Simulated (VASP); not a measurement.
## FeAs (Westerveldite): structure and properties in VASP

What structure and properties does LDA + U give FeAs (Westerveldite), and how near are they to the measured ones? The steps: relaxing cell and atoms (LDA + U), second relaxation, single point with fields (LDA + U), band structure (LDA + U), density of states (LDA + U), zone-centre phonons (LDA + U), electric field gradients (LDA + U) and total energy, forces and stress (LDA + U), changed input. The start is a cell from a database of measured crystal structures.

Calculated with VASP 6.6.1; LDA, DFT+U (Fe d 5 eV), spin-polarised from a ferromagnetic start; plane waves and PAW (Fe, As).

Experimental background.

“The interplay between magnetism, structure, and strong electron-phonon coupling in binary FeAs under pressure” (2010, arxiv:1012.1391) quotes from earlier work for FeAs, orthorhombic MnP-type (literature value): lattice constant a (a, Pnma setting) 5.442 Å [Literature value cited in the introduction; measurement temperature not stated]; lattice constant b (b, Pnma setting) 3.3727 Å [Literature value cited in the introduction; measurement temperature not stated]; lattice constant c (c, Pnma setting) 6.0278 Å [Literature value cited in the introduction; measurement temperature not stated].

“Elucidation of the helical spin structure of FeAs” (2017, arxiv:1702.07660) quotes from earlier work for FeAs, MnP-type (B31) orthorhombic (powder, earlier literature measurement): moment of Fe (ordered moment per Fe in the helical state) 0.5 μB [Literature value from early powder refinement assuming a simple helix, a model later …].

The database entry behind the starting cell differs from later determinations by our own check (old inner coordinates), so it need not match the best structure at ambient conditions.

### Step 1. Starting point

Before any relaxation, the start is as follows. The structure is orthorhombic, space group Pnma (No. 62). Conventional cell: a = 5.439 Å, b = 3.373 Å, c = 6.028 Å, α = 90.00°, β = 90.00°, γ = 90.00°. Nearest to Fe lie 6 As at 2.34 to 2.57 Å. Nearest to As lie 6 Fe at 2.34 to 2.57 Å. Farther neighbours are not listed.

Structure file:

```cif
data_structure
_symmetry_space_group_name_H-M 'P 1'
_symmetry_Int_Tables_number 1
_cell_length_a 5.4390
_cell_length_b 3.3730
_cell_length_c 6.0280
_cell_angle_alpha 90.000
_cell_angle_beta 90.000
_cell_angle_gamma 90.000
_cell_volume 110.59
loop_
_atom_site_label
_atom_site_type_symbol
_atom_site_fract_x
_atom_site_fract_y
_atom_site_fract_z
_atom_site_occupancy
Fe1 Fe 0.99000 0.75000 0.19000 1
Fe2 Fe 0.01000 0.25000 0.81000 1
Fe3 Fe 0.51000 0.25000 0.69000 1
Fe4 Fe 0.49000 0.75000 0.31000 1
As5 As 0.80000 0.75000 0.58000 1
As6 As 0.20000 0.25000 0.42000 1
As7 As 0.70000 0.25000 0.08000 1
As8 As 0.30000 0.75000 0.92000 1
```

### Step 2. Relaxing cell and atoms (LDA + U)

The start need not lie at this functional's minimum. ISIF = 3 frees volume, shape and positions, and EDIFFG sets the threshold on forces and stress at which the search stops. LDA, the lowest rung, knows the local density alone. A Hubbard U penalises fractional filling of the localised shell, which semilocal functionals favour.

File INCAR:

```
SYSTEM = FeAs
PREC = Accurate
ENCUT = 400
EDIFF = 1E-06
NELM = 100
ISMEAR = 0
SIGMA = 0.05
LREAL = .FALSE.
ALGO = Normal
GGA = CA
NBANDS = 45
ISPIN = 2
MAGMOM = 3 3 3 3 0 0 0 0
LDAU = .TRUE.
LDAUTYPE = 2
LDAUL = 2 -1
LDAUU = 5 0
LDAUJ = 0 0
LDAUPRINT = 1
LASPH = .TRUE.
LMAXMIX = 4
LORBIT = 11
LWAVE = .FALSE.
LCHARG = .FALSE.
KPAR = 4
IBRION = 2
NSW = 60
ISIF = 3
EDIFFG = -0.01
```

File POSCAR:

```
FeAs
1.0
    5.4390000000      0.0000000000      0.0000000000
    0.0000000000      3.3730000000      0.0000000000
    0.0000000000      0.0000000000      6.0280000000
Fe As
4 4
Direct
    0.9900000000      0.7500000000      0.1900000000
    0.0100000000      0.2500000000      0.8100000000
    0.5100000000      0.2500000000      0.6900000000
    0.4900000000      0.7500000000      0.3100000000
    0.8000000000      0.7500000000      0.5800000000
    0.2000000000      0.2500000000      0.4200000000
    0.7000000000      0.2500000000      0.0800000000
    0.3000000000      0.7500000000      0.9200000000
```

File KPOINTS:

```
Automatic mesh
0
Gamma
4 7 4
0 0 0
```

The projector-augmented-wave data sets are Fe and As (LDA family, release 64).

Run with:

```bash
> mpirun -np 4 vasp_std
```

The program printed:

```text
[banner, memory and clock lines left out]
running    4 mpi-ranks, on    1 nodes
 distrk:  each k-point on    1 cores,    4 groups
 distr:  one band on    1 cores,    1 groups

 POSCAR found type information on POSCAR FeAs
 POSCAR found :  2 types and       8 ions
 LDA part: xc-table for (Slater(with rela. corr.)+CA(PZ))
 , standard interpolation
 POSCAR, INCAR and KPOINTS ok, starting setup
 FFT: planning ... GRIDC
 FFT: planning ... GRID_SOFT
 FFT: planning ... GRID
 WAVECAR not read
 entering main loop
       N       E                     dE             d eps       ncg     rms          rms(c)
DAV:   1     0.377205465107E+03    0.37721E+03   -0.17735E+04  6480   0.105E+03
DAV:   2    -0.895649311855E+01   -0.38616E+03   -0.36173E+03  6515   0.277E+02
DAV:   3    -0.456527159289E+02   -0.36696E+02   -0.34067E+02  7529   0.103E+02
DAV:   4    -0.469436346779E+02   -0.12909E+01   -0.12759E+01  8211   0.190E+01
DAV:   5    -0.469694830903E+02   -0.25848E-01   -0.25832E-01  7947   0.233E+00    0.292E+01
DAV:   6    -0.470930625934E+02   -0.12358E+00   -0.42894E+01  7935   0.978E+01    0.270E+01
DAV:   7    -0.429062107795E+02    0.41869E+01   -0.16267E+01  7729   0.628E+01    0.108E+01
DAV:   8    -0.432632017258E+02   -0.35699E+00   -0.16786E+00  8944   0.618E+00    0.628E+00
DAV:   9    -0.434236445346E+02   -0.16044E+00   -0.11450E+00  9969   0.746E+00    0.236E+00
DAV:  10    -0.435507009591E+02   -0.12706E+00   -0.28024E-01  9773   0.308E+00    0.154E+00
DAV:  11    -0.436748482142E+02   -0.12415E+00   -0.28556E-01  9573   0.350E+00    0.960E-01
DAV:  12    -0.437172651394E+02   -0.42417E-01   -0.79196E-02  8822   0.184E+00    0.556E-01
DAV:  13    -0.437317942460E+02   -0.14529E-01   -0.27277E-02  8663   0.112E+00    0.300E-01
DAV:  14    -0.437375310240E+02   -0.57368E-02   -0.12577E-02  8710   0.739E-01    0.260E-01
DAV:  15    -0.437440448835E+02   -0.65139E-02   -0.20761E-02 10003   0.745E-01    0.187E-01
DAV:  16    -0.437466659586E+02   -0.26211E-02   -0.92694E-03  9731   0.526E-01    0.122E-01
DAV:  17    -0.437477606623E+02   -0.10947E-02   -0.24853E-03  9031   0.325E-01    0.718E-02
DAV:  18    -0.437483385790E+02   -0.57792E-03   -0.16517E-03  8959   0.254E-01    0.492E-02
DAV:  19    -0.437486317930E+02   -0.29321E-03   -0.10603E-03  9943   0.165E-01    0.357E-02
DAV:  20    -0.437487761276E+02   -0.14433E-03   -0.54409E-04 10066   0.115E-01    0.221E-02
DAV:  21    -0.437488271534E+02   -0.51026E-04   -0.13476E-04  9007   0.642E-02    0.185E-02
DAV:  22    -0.437488636086E+02   -0.36455E-04   -0.10380E-04  9153   0.530E-02    0.139E-02
DAV:  23    -0.437488987603E+02   -0.35152E-04   -0.24491E-04  9941   0.762E-02    0.810E-03
DAV:  24    -0.437489085570E+02   -0.97968E-05   -0.89030E-05  9679   0.445E-02    0.516E-03
DAV:  25    -0.437489104886E+02   -0.19316E-05   -0.11712E-05  5630   0.199E-02    0.310E-03
DAV:  26    -0.437489108259E+02   -0.33729E-06   -0.24688E-06  4484   0.106E-02
   1 F= -.43748911E+02 E0= -.43746253E+02  d E =-.437489E+02  mag=    10.6480
 curvature:   0.00 expect dE= 0.000E+00 dE for cont linesearch  0.000E+00
 trial: gam= 0.00000 g(F)=  0.157E+00 g(S)=  0.909E+00 ort = 0.000E+00 (trialstep = 0.100E+01)
 search vector abs. value=  0.107E+01
 bond charge predicted
       N       E                     dE             d eps       ncg     rms          rms(c)
DAV:   1    -0.494263004138E+02   -0.56774E+01   -0.10921E+02  7614   0.110E+02    0.218E+01
DAV:   2    -0.490510078575E+02    0.37529E+00   -0.47116E+01  7772   0.105E+02    0.246E+01
DAV:   3    -0.443834194482E+02    0.46676E+01   -0.83026E+00  8042   0.459E+01    0.707E+00
DAV:   4    -0.443016473858E+02    0.81772E-01   -0.16810E+00  9250   0.860E+00    0.330E+00
DAV:   5    -0.441880396408E+02    0.11361E+00   -0.60007E-01  9366   0.447E+00    0.130E+00
DAV:   6    -0.442107610600E+02   -0.22721E-01   -0.64703E-02  8045   0.265E+00    0.700E-01
DAV:   7    -0.442103175498E+02    0.44351E-03   -0.87032E-03  9619   0.973E-01    0.420E-01
DAV:   8    -0.442116447001E+02   -0.13272E-02   -0.36164E-03  8719   0.537E-01    0.184E-01
DAV:   9    -0.442121481957E+02   -0.50350E-03   -0.86051E-04  8572   0.232E-01    0.869E-02
DAV:  10    -0.442123394179E+02   -0.19122E-03   -0.44316E-04  9113   0.176E-01    0.424E-02
DAV:  11    -0.442123863642E+02   -0.46946E-04   -0.12642E-04  8003   0.763E-02    0.233E-02
DAV:  12    -0.442124079119E+02   -0.21548E-04   -0.31257E-05  8717   0.350E-02    0.148E-02
DAV:  13    -0.442124216476E+02   -0.13736E-04   -0.20322E-05  7644   0.244E-02    0.100E-02
DAV:  14    -0.442124305287E+02   -0.88811E-05   -0.29033E-05  7903   0.326E-02    0.500E-03
DAV:  15    -0.442124321230E+02   -0.15943E-05   -0.52049E-06  5436   0.144E-02    0.337E-03
DAV:  16    -0.442124327145E+02   -0.59152E-06   -0.12771E-06  3869   0.683E-03
   2 F= -.44212433E+02 E0= -.44210717E+02  d E =-.463522E+00  mag=    11.8385
[... from here on, the cycles between the ionic steps are left out ...]
   3 F= -.44222570E+02 E0= -.44221314E+02  d E =-.473659E+00  mag=    11.7371
   4 F= -.44222793E+02 E0= -.44221666E+02  d E =-.473883E+00  mag=    11.7242
   5 F= -.44235959E+02 E0= -.44234793E+02  d E =-.131651E-01  mag=    11.7277
   6 F= -.44240993E+02 E0= -.44240182E+02  d E =-.181999E-01  mag=    11.7575
   7 F= -.44241052E+02 E0= -.44240199E+02  d E =-.182587E-01  mag=    11.7562
   8 F= -.44243281E+02 E0= -.44242392E+02  d E =-.222934E-02  mag=    11.7793
   9 F= -.44243501E+02 E0= -.44242591E+02  d E =-.244850E-02  mag=    11.7869
  10 F= -.44243514E+02 E0= -.44242599E+02  d E =-.246163E-02  mag=    11.7908
  11 F= -.44244707E+02 E0= -.44243881E+02  d E =-.119326E-02  mag=    11.7887
  12 F= -.44244769E+02 E0= -.44243953E+02  d E =-.125507E-02  mag=    11.7885
  13 F= -.44244672E+02 E0= -.44243865E+02  d E =-.115804E-02  mag=    11.7881
  14 F= -.44244773E+02 E0= -.44243960E+02  d E =-.125896E-02  mag=    11.7885
 curvature:  -0.11 expect dE=-0.401E-04 dE for cont linesearch -0.822E-07
 trial: gam= 0.26018 g(F)=  0.212E-03 g(S)=  0.159E-03 ort =-0.425E-04 (trialstep = 0.138E+01)
 search vector abs. value=  0.510E-03
 bond charge predicted
       N       E                     dE             d eps       ncg     rms          rms(c)
DAV:   1    -0.442451011241E+02   -0.32855E-03   -0.49936E-02  8085   0.122E+00    0.220E-01
DAV:   2    -0.442451606438E+02   -0.59520E-04   -0.35913E-03  8960   0.757E-01    0.199E-01
DAV:   3    -0.442450533321E+02    0.10731E-03   -0.42151E-04  7972   0.332E-01    0.578E-02
DAV:   4    -0.442450398196E+02    0.13512E-04   -0.97204E-05  9855   0.621E-02    0.298E-02
DAV:   5    -0.442450297926E+02    0.10027E-04   -0.30679E-05  8572   0.639E-02    0.121E-02
DAV:   6    -0.442450301368E+02   -0.34414E-06   -0.36092E-06  6139   0.164E-02
  15 F= -.44245030E+02 E0= -.44244274E+02  d E =-.257436E-03  mag=    11.7957
 trial-energy change:   -0.000257  1 .order   -0.000267   -0.000496   -0.000039
 step:   1.5139(harm=  1.4946)  dis= 0.00330  next Energy=   -44.245032 (dE=-0.259E-03)
 reached required accuracy - stopping structural energy minimisation
```

It took 3.5 min on 4 MPI ranks of Intel Xeon 6975P-C (Granite Rapids), shared host; peak memory 1.1 GiB; 14 min of CPU time.

Lines that name or quote the potential files are left out of all logs, and their timing lines are given in words.

(Part 1 of 9 ends here.)

[Lines on the potential files, build, host, timing and source positions are cut from VASP's logs without a mark.]

[Logs are printed without paths, hosts, clocks, repeated set-up lines and the standing remarks that a program may print on its own settings, such as how far it seeks lower states.]

[Hosts, paths, dates, database ids (printed as entryN), source tags and the programs' standing remarks are cut or masked in the printed files.]

[A measured line is paired with the nearest computed mode of its activity, which favours agreement.]

[In band tables of VASP the shares of atoms and orbitals are scaled to a sum of 1 inside the atoms' spheres.]
